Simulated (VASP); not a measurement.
# Li in VASP: electric field gradients with LDA

Aim: the electric field gradients of Li with LDA.

All numbers are computed with VASP 6.6.1; they aren't measurements. Logs are shortened: lines on timing, memory, paths and dates and some standing lists are left out, and cuts for length are marked.

**1. The cell of the first run**

The cell holds a slab with vacuum, 10 atoms: a = 3.111 Å, b = 5.093 Å, c = 24.675 Å, α = 90.00°, β = 90.00°, γ = 90.00°.

**2. Electric field gradients, LDA**

Input file INCAR:

```
SYSTEM = Li
PREC     = Accurate       ! precision mode
ENCUT    = 520            ! plane-wave cutoff, eV
EDIFF    = 1E-8           ! SCF threshold, eV
ISMEAR   = -1             ! smearing method
SIGMA    = 0.05           ! smearing width, eV
LREAL    = .False.        ! projectors in reciprocal space
LASPH    = .True.         ! aspherical terms in the spheres
NELM     = 80             ! most SCF steps
ALGO     = Normal         ! electronic algorithm
ISIF     = 2              ! what is computed and relaxed
LWAVE    = .False.        ! write WAVECAR
LCHARG   = .False.        ! write CHGCAR
GGA      = CA             ! functional
LEFG     = .True.       
NBANDS   = 26             ! bands
```

Input file KPOINTS:

```
Automatic mesh
0
Gamma
  12 8 1
  0 0 0
```

Input file POSCAR:

```
Li
1.0
    3.1110000000      0.0000000000      0.0000000000
    0.0000000000      5.0930000000      0.0000000000
    0.0000000000      0.0000000000     24.6748884685
Li
10
Direct
    0.5000000000      0.2500000000      0.7168660399
    0.0000000000      0.7500000000      0.6890911006
    0.0000000000      0.2500000000      0.6199677466
    0.5000000000      0.7500000000      0.5909901120
    0.5000000000      0.2500000000      0.5181980220
    0.0000000000      0.7500000000      0.4818019780
    0.0000000000      0.2500000000      0.4090098880
    0.5000000000      0.7500000000      0.3800322534
    0.5000000000      0.2500000000      0.3109088994
    0.0000000000      0.7500000000      0.2831339601
```

Potentials or basis: VASP PAW LDA potentials, release 64 (Li_sv).

Command:

```bash
$ cat potpaw_LDA.64/Li_sv/POTCAR > POTCAR
$ mpirun -np 1 vasp_std > vasp.out
```

OUTCAR:

```text
SYSTEM = Li
   PREC = Accurate
   ENCUT = 520
   EDIFF = 1E-8
   ISMEAR = -1
   LREAL = .False.
   LASPH = .True.
   NELM = 80
   ISIF = 2
   GGA = CA

 ion  position               nearest neighbor table
   1  0.500  0.250  0.717-
   2  0.000  0.750  0.689-
   3  0.000  0.250  0.620-
   4  0.500  0.750  0.591-
   5  0.500  0.250  0.518-
   6  0.000  0.750  0.482-
   7  0.000  0.250  0.409-
   8  0.500  0.750  0.380-
   9  0.500  0.250  0.311-
  10  0.000  0.750  0.283-

  LATTYP: Found a simple orthorhombic cell.
 ALAT       =     3.1110000000
 B/A-ratio  =     1.6370941819
 C/A-ratio  =     7.9314974184

  Lattice vectors:

 A1 = (   3.1110000000,   0.0000000000,   0.0000000000)
 A2 = (   0.0000000000,   5.0930000000,   0.0000000000)
 A3 = (   0.0000000000,   0.0000000000,  24.6748884685)

Analysis of symmetry for initial positions (statically):
=====================================================================
 Subroutine PRICEL returns:
 Original cell was already a primitive cell.

 Routine SETGRP: Setting up the symmetry group for a
 simple orthorhombic supercell.

 Subroutine GETGRP returns: Found  8 space group operations
 (whereof  2 operations were pure point group operations)
 out of a pool of  8 trial point group operations.

The static configuration has the point symmetry C_1h.
 The point group associated with its full space group is D_2h.

Analysis of symmetry for dynamics (positions and initial velocities):
=====================================================================
 Subroutine PRICEL returns:
 Original cell was already a primitive cell.

 Routine SETGRP: Setting up the symmetry group for a
 simple orthorhombic supercell.

 Subroutine GETGRP returns: Found  8 space group operations
 (whereof  2 operations were pure point group operations)
 out of a pool of  8 trial point group operations.

The dynamic configuration has the point symmetry C_1h.
 The point group associated with its full space group is D_2h.

 Subroutine INISYM returns: Found  8 space group operations
 (whereof  2 operations are pure point group operations),
 and found     1 'primitive' translations

----------------------------------------------------------------------------------------

                                     Primitive cell

  volume of cell :     390.9569

  direct lattice vectors                    reciprocal lattice vectors
     3.111000000  0.000000000  0.000000000     0.321440051  0.000000000  0.000000000
     0.000000000  5.093000000  0.000000000     0.000000000  0.196347929  0.000000000
     0.000000000  0.000000000 24.674888469     0.000000000  0.000000000  0.040527032

  length of vectors
     3.111000000  5.093000000 24.674888469     0.321440051  0.196347929  0.040527032

  position of ions in fractional coordinates (direct lattice)
     0.500000000  0.250000000  0.716866040
     0.000000000  0.750000000  0.689091101
     0.000000000  0.250000000  0.619967747
     0.500000000  0.750000000  0.590990112
     0.500000000  0.250000000  0.518198022
     0.000000000  0.750000000  0.481801978
     0.000000000  0.250000000  0.409009888
     0.500000000  0.750000000  0.380032253
     0.500000000  0.250000000  0.310908899
     0.000000000  0.750000000  0.283133960

  ion indices of the primitive-cell ions
   primitive index   ion index
                 1           1
                 2           2
                 3           3
                 4           4
                 5           5
                 6           6
                 7           7
                 8           8
                 9           9
                10          10

----------------------------------------------------------------------------------------

 KPOINTS: Automatic mesh

Automatic generation of k-mesh.
 Grid dimensions read from file:
 generate k-points for:   12    8    1

 Generating k-lattice:

  Cartesian coordinates                     Fractional coordinates (reciprocal lattice)
[... 44 lines left out ...]
   total plane-waves  NPLWV = 184320
   dimension x,y,z NGX =    24 NGY =   40 NGZ =  192
   dimension x,y,z NGXF=    48 NGYF=   80 NGZF=  384
   ions per type =              10
   NGX,Y,Z   is equivalent  to a cutoff of  12.83, 13.06, 12.94 a.u.
   NGXF,Y,Z  is equivalent  to a cutoff of  25.65, 26.11, 25.87 a.u.
 SYSTEM =  Li
   PREC   = accura    normal or accurate (medium, high low for compatibility)
   ISTART =      0    job   : 0-new  1-cont  2-samecut
   ICHARG =      2    charge: 1-file 2-atom 10-const
   ISPIN  =      1    spin polarized calculation?
   LNONCOLLINEAR =      F non collinear calculations
   LSORBIT =      F    spin-orbit coupling
   LASPH  =      T    aspherical Exc in radial PAW
   ENCUT  =  520.0 eV  38.22 Ry    6.18 a.u.   5.78  9.47 45.88*2*pi/ulx,y,z
   NELM   =     80;   NELMIN=  2; NELMDL= -5     # of ELM steps
   EDIFF  = 0.1E-07   stopping-criterion for ELM
   LREAL  =      F    real-space projection
   EDIFFG = 0.1E-06   stopping-criterion for IOM
   NSW    =      0    number of steps for IOM
   IBRION =     -1    ionic relax: 0-MD 1-quasi-New 2-CG
   NFREE  =      0    steps in history (QN), initial steepest desc. (CG)
   ISIF   =      2    stress and relaxation
   ISYM   =      2    0-nonsym 1-usesym 2-fastsym
   POTIM  = 0.5000    time-step for ionic-motion
   TEBEG  =    0.0;   TEEND  =   0.0 temperature during run
   PSTRESS=    0.0 pullay stress
   NELECT =      30.0000    total number of electrons
   NUPDOWN=      -1.0000    fix difference up-down
   EMIN   =  10.00;   EMAX   =-10.00  energy-range for DOS
   EFERMI =   0.00;   METHOD = LEGACY
   ISMEAR =    -1;   SIGMA  =   0.05  broadening in eV -4-tet -1-fermi 0-gaus
   EFERMI_NEDOS =   21; number of points for ismear=-14 and -15
   IALGO  =     38    algorithm
   IMIX   =      4    mixing-type and parameters
     AMIX     =   0.40;   BMIX     =  1.00
     AMIX_MAG =   1.60;   BMIX_MAG =  1.00
  volume/ion in A,a.u.               =      39.10       263.83
  Fermi-wavevector in a.u.,A,eV,Ry     =   0.695674  1.314633  6.584702  0.483962
  Thomas-Fermi vector in A             =   1.778512
   LORBIT       =      0    0 simple, 1 ext, 2 COOP (PROOUT), +10 PAW based schemes
   GGA     = CA    functional components
   LHFCALC =     F    Hartree Fock is set to
   AEXX    =    0.0000 exact exchange contribution
   IVDW    =     0    specifies the selected vdW correction
   LEPSILON=     F    determine dielectric tensor
   LRPA    =     F    only Hartree local field effects (RPA)
 non-spin polarized calculation
  energy-cutoff  :      520.00
  volume of cell :      390.96
 maximum number of plane-waves:     10580
 NGX is ok and might be reduce to    24
   NGX = 11   NGY = 19   NGZ = 91

 number of electron      29.9999996 magnetization

 Free energy of the ion-electron system (eV)
  ---------------------------------------------------
  ext. energy  EPLUGINS =         0.00000000
  ---------------------------------------------------
  free energy    TOTEN  =       -19.34474548 eV

  energy without entropy =      -19.30057943  energy(sigma->0) =      -19.32266246

 E-fermi :  -1.1864     XC(G=0):  -4.3735

 val. band max:       -1.1876695710   @ k =   0.2500   0.2500   0.0000
 cond. band min:      -1.1810881411   @ k =   0.5000   0.3750   0.0000
 fundamental gap:      0.0065814299
 Fermi energy:        -1.1864140125

 k-point     1 :       0.0000    0.0000    0.0000
  band No.  band energies     occupation
      1     -47.3744      2.00000
      2     -47.3744      2.00000
      3     -47.0079      2.00000
      4     -47.0079      2.00000
      5     -46.8739      2.00000
      6     -46.8628      2.00000
[... 685 lines left out ...]
     25       3.2887      0.00000
     26       3.4115      0.00000

 [... further k-points ...]

------------------------ aborting loop because EDIFF is reached ----------------------------------------

  FORCE on cell =-STRESS in cart. coord.  units (eV):
  Direction    XX          YY          ZZ          XY          YZ          ZX
  --------------------------------------------------------------------------------------
  -------------------------------------------------------------------------------------
  Total       -0.6991901     -1.6144999     -0.4476157      0.0000000      0.0000000      0.0000000
  in kB       -2.8653452     -6.6163689     -1.8343704      0.0000000      0.0000000      0.0000000
  external PRESSURE =      -3.7720282 kB  Pullay stress =       0.0000000 kB

 VOLUME and BASIS-vectors are now :
 -----------------------------------------------------------------------------
  energy-cutoff  :      520.00
  volume of cell :      390.96
      direct lattice vectors                 reciprocal lattice vectors
     3.111000000  0.000000000  0.000000000     0.321440051  0.000000000  0.000000000
     0.000000000  5.093000000  0.000000000     0.000000000  0.196347929  0.000000000
     0.000000000  0.000000000 24.674888469     0.000000000  0.000000000  0.040527032

 POSITION                                       TOTAL-FORCE (eV/Angst)
 -----------------------------------------------------------------------------------
      1.55550      1.27325     17.68859         0.000000      0.000000      0.021045
      0.00000      3.81975     17.00325        -0.000000     -0.000000      0.016167
      0.00000      1.27325     15.29764        -0.000000     -0.000000      0.001913
      1.55550      3.81975     14.58262        -0.000000     -0.000000     -0.129055
      1.55550      1.27325     12.78648        -0.000000      0.000000     -0.109310
      0.00000      3.81975     11.88841        -0.000000     -0.000000      0.109310
      0.00000      1.27325     10.09227        -0.000000      0.000000      0.129055
      1.55550      3.81975      9.37725        -0.000000     -0.000000     -0.001913
      1.55550      1.27325      7.67164         0.000000     -0.000000     -0.016167
      0.00000      3.81975      6.98630        -0.000000      0.000000     -0.021045
 -----------------------------------------------------------------------------------
    total drift:                                0.000000     -0.000000      0.000000

  FREE ENERGIE OF THE ION-ELECTRON SYSTEM (eV)
  ---------------------------------------------------
  free  energy   TOTEN  =       -19.3447454807 eV

  energy  without entropy=      -19.3005794304  energy(sigma->0) =      -19.32266246

 Electric field gradients (V/A^2)
---------------------------------------------------------------------
 ion       V_xx      V_yy      V_zz      V_xy      V_xz      V_yz
---------------------------------------------------------------------
   1      -0.286    -0.263     0.548    -0.000    -0.000     0.000
   2      -0.368    -0.489     0.857     0.000     0.000    -0.000
   3       0.077    -0.182     0.105     0.000     0.000     0.000
   4      -0.006    -0.223     0.228     0.000    -0.000    -0.000
   5      -0.012    -0.056     0.068    -0.000    -0.000     0.000
   6      -0.012    -0.056     0.068     0.000     0.000    -0.000
   7      -0.006    -0.223     0.228     0.000    -0.000     0.000
   8       0.077    -0.182     0.105    -0.000     0.000    -0.000
   9      -0.368    -0.489     0.857    -0.000    -0.000    -0.000
  10      -0.286    -0.263     0.548    -0.000    -0.000     0.000
---------------------------------------------------------------------

 Electric field gradients after diagonalization (V/A^2)
 (convention: |V_zz| > |V_xx| > |V_yy|)
----------------------------------------------------------------------
 ion       V_xx      V_yy      V_zz     asymmetry (V_yy - V_xx)/ V_zz
----------------------------------------------------------------------
   1      -0.286    -0.263     0.548       0.042
   2      -0.489    -0.368     0.857       0.141
   3       0.105     0.077    -0.182       0.156
   4      -0.223    -0.006     0.228       0.949
   5      -0.056    -0.012     0.068       0.635
   6      -0.056    -0.012     0.068       0.635
   7      -0.223    -0.006     0.228       0.949
   8       0.105     0.077    -0.182       0.156
   9      -0.489    -0.368     0.857       0.141
  10      -0.286    -0.263     0.548       0.042
----------------------------------------------------------------------

           NMR quadrupolar parameters

 Cq : quadrupolar parameter    Cq=e*Q*V_zz/h
 eta: asymmetry parameters     (V_yy - V_xx)/ V_zz
 Q  : nuclear electric quadrupole moment in mb (millibarn)
----------------------------------------------------------------------
 ion       Cq(MHz)       eta       Q (mb)
----------------------------------------------------------------------
   1       0.001       0.042       1.000
   2       0.002       0.141       1.000
   3      -0.000       0.156       1.000
   4       0.001       0.949       1.000
   5       0.000       0.635       1.000
   6       0.000       0.635       1.000
   7       0.001       0.949       1.000
   8      -0.000       0.156       1.000
   9       0.002       0.141       1.000
  10       0.001       0.042       1.000
----------------------------------------------------------------------
```

Run time: 8.3 min. Hardware: 1 thread of Intel Xeon Platinum 8259CL at 2.50GHz (Skylake/Cascade Lake), shared host; peak memory 0.46 GiB.

What came out:

```yaml
Free_energy: -19.3447 eV
Largest_force: 0.129 eV/Å
Band_gap_on_the_k_mesh: zero (bands 15 and 16 overlap by 2.20 eV)
Largest_electric_field_gradient_by_atom: Li +0.5, +0.9, -0.2, +0.2, +0.1 (each value once) V/Å²
```

Forces on the atoms (eV/Å):
```
Li   0.000  0.000  0.021
Li   0.000  0.000  0.016
Li   0.000  0.000  0.002
Li   0.000  0.000 -0.129
Li   0.000  0.000 -0.109
Li   0.000  0.000  0.109
Li   0.000  0.000  0.129
Li   0.000  0.000 -0.002
Li   0.000  0.000 -0.016
Li   0.000  0.000 -0.021
```

Levels at points of the mesh, in eV from the Fermi level:
| k point | band 12 | band 13 | band 14 | band 15 | band 16 | band 17 | band 18 | band 19 |
| --- | --- | --- | --- | --- | --- | --- | --- | --- |
| (0.00, 0.00, 0.00) | -3.05 | -2.36 | -1.44 | -0.41 | -0.06 | 0.20 | 0.30 | 1.24 |
| (0.50, 0.00, 0.00) | -0.55 | -0.33 | -0.33 | 0.37 | 0.37 | 1.53 | 1.53 | 2.46 |
| (0.00, 0.50, 0.00) | -2.34 | -2.01 | -2.01 | -1.28 | -1.28 | -0.34 | -0.34 | 0.66 |
| (0.50, 0.50, 0.00) | 0.38 | 0.44 | 0.44 | 0.47 | 0.47 | 0.55 | 0.55 | 0.65 |

Electric field gradients, principal values (V/Å²):
```
 atom   least  middle  greatest (by size)
 1 Li  -0.263  -0.286               0.548
 2 Li  -0.368  -0.489               0.857
 3 Li   0.077   0.105              -0.182
 4 Li  -0.006  -0.223               0.228
 5 Li  -0.012  -0.056               0.068
 6 Li  -0.012  -0.056               0.068
 7 Li  -0.006  -0.223               0.228
 8 Li   0.077   0.105              -0.182
 9 Li  -0.368  -0.489               0.857
10 Li  -0.263  -0.286               0.548
```

Caveat: the cutoff is under 1.25 times the usual one of these potentials, so pressure, stress and relaxed cells hold a basis-set (Pulay) error; there is no dipole correction, which matters where the two faces differ; without QUAD_EFG the Cq values of the log hold for a quadrupole moment of 1 mb, not for the nuclei.
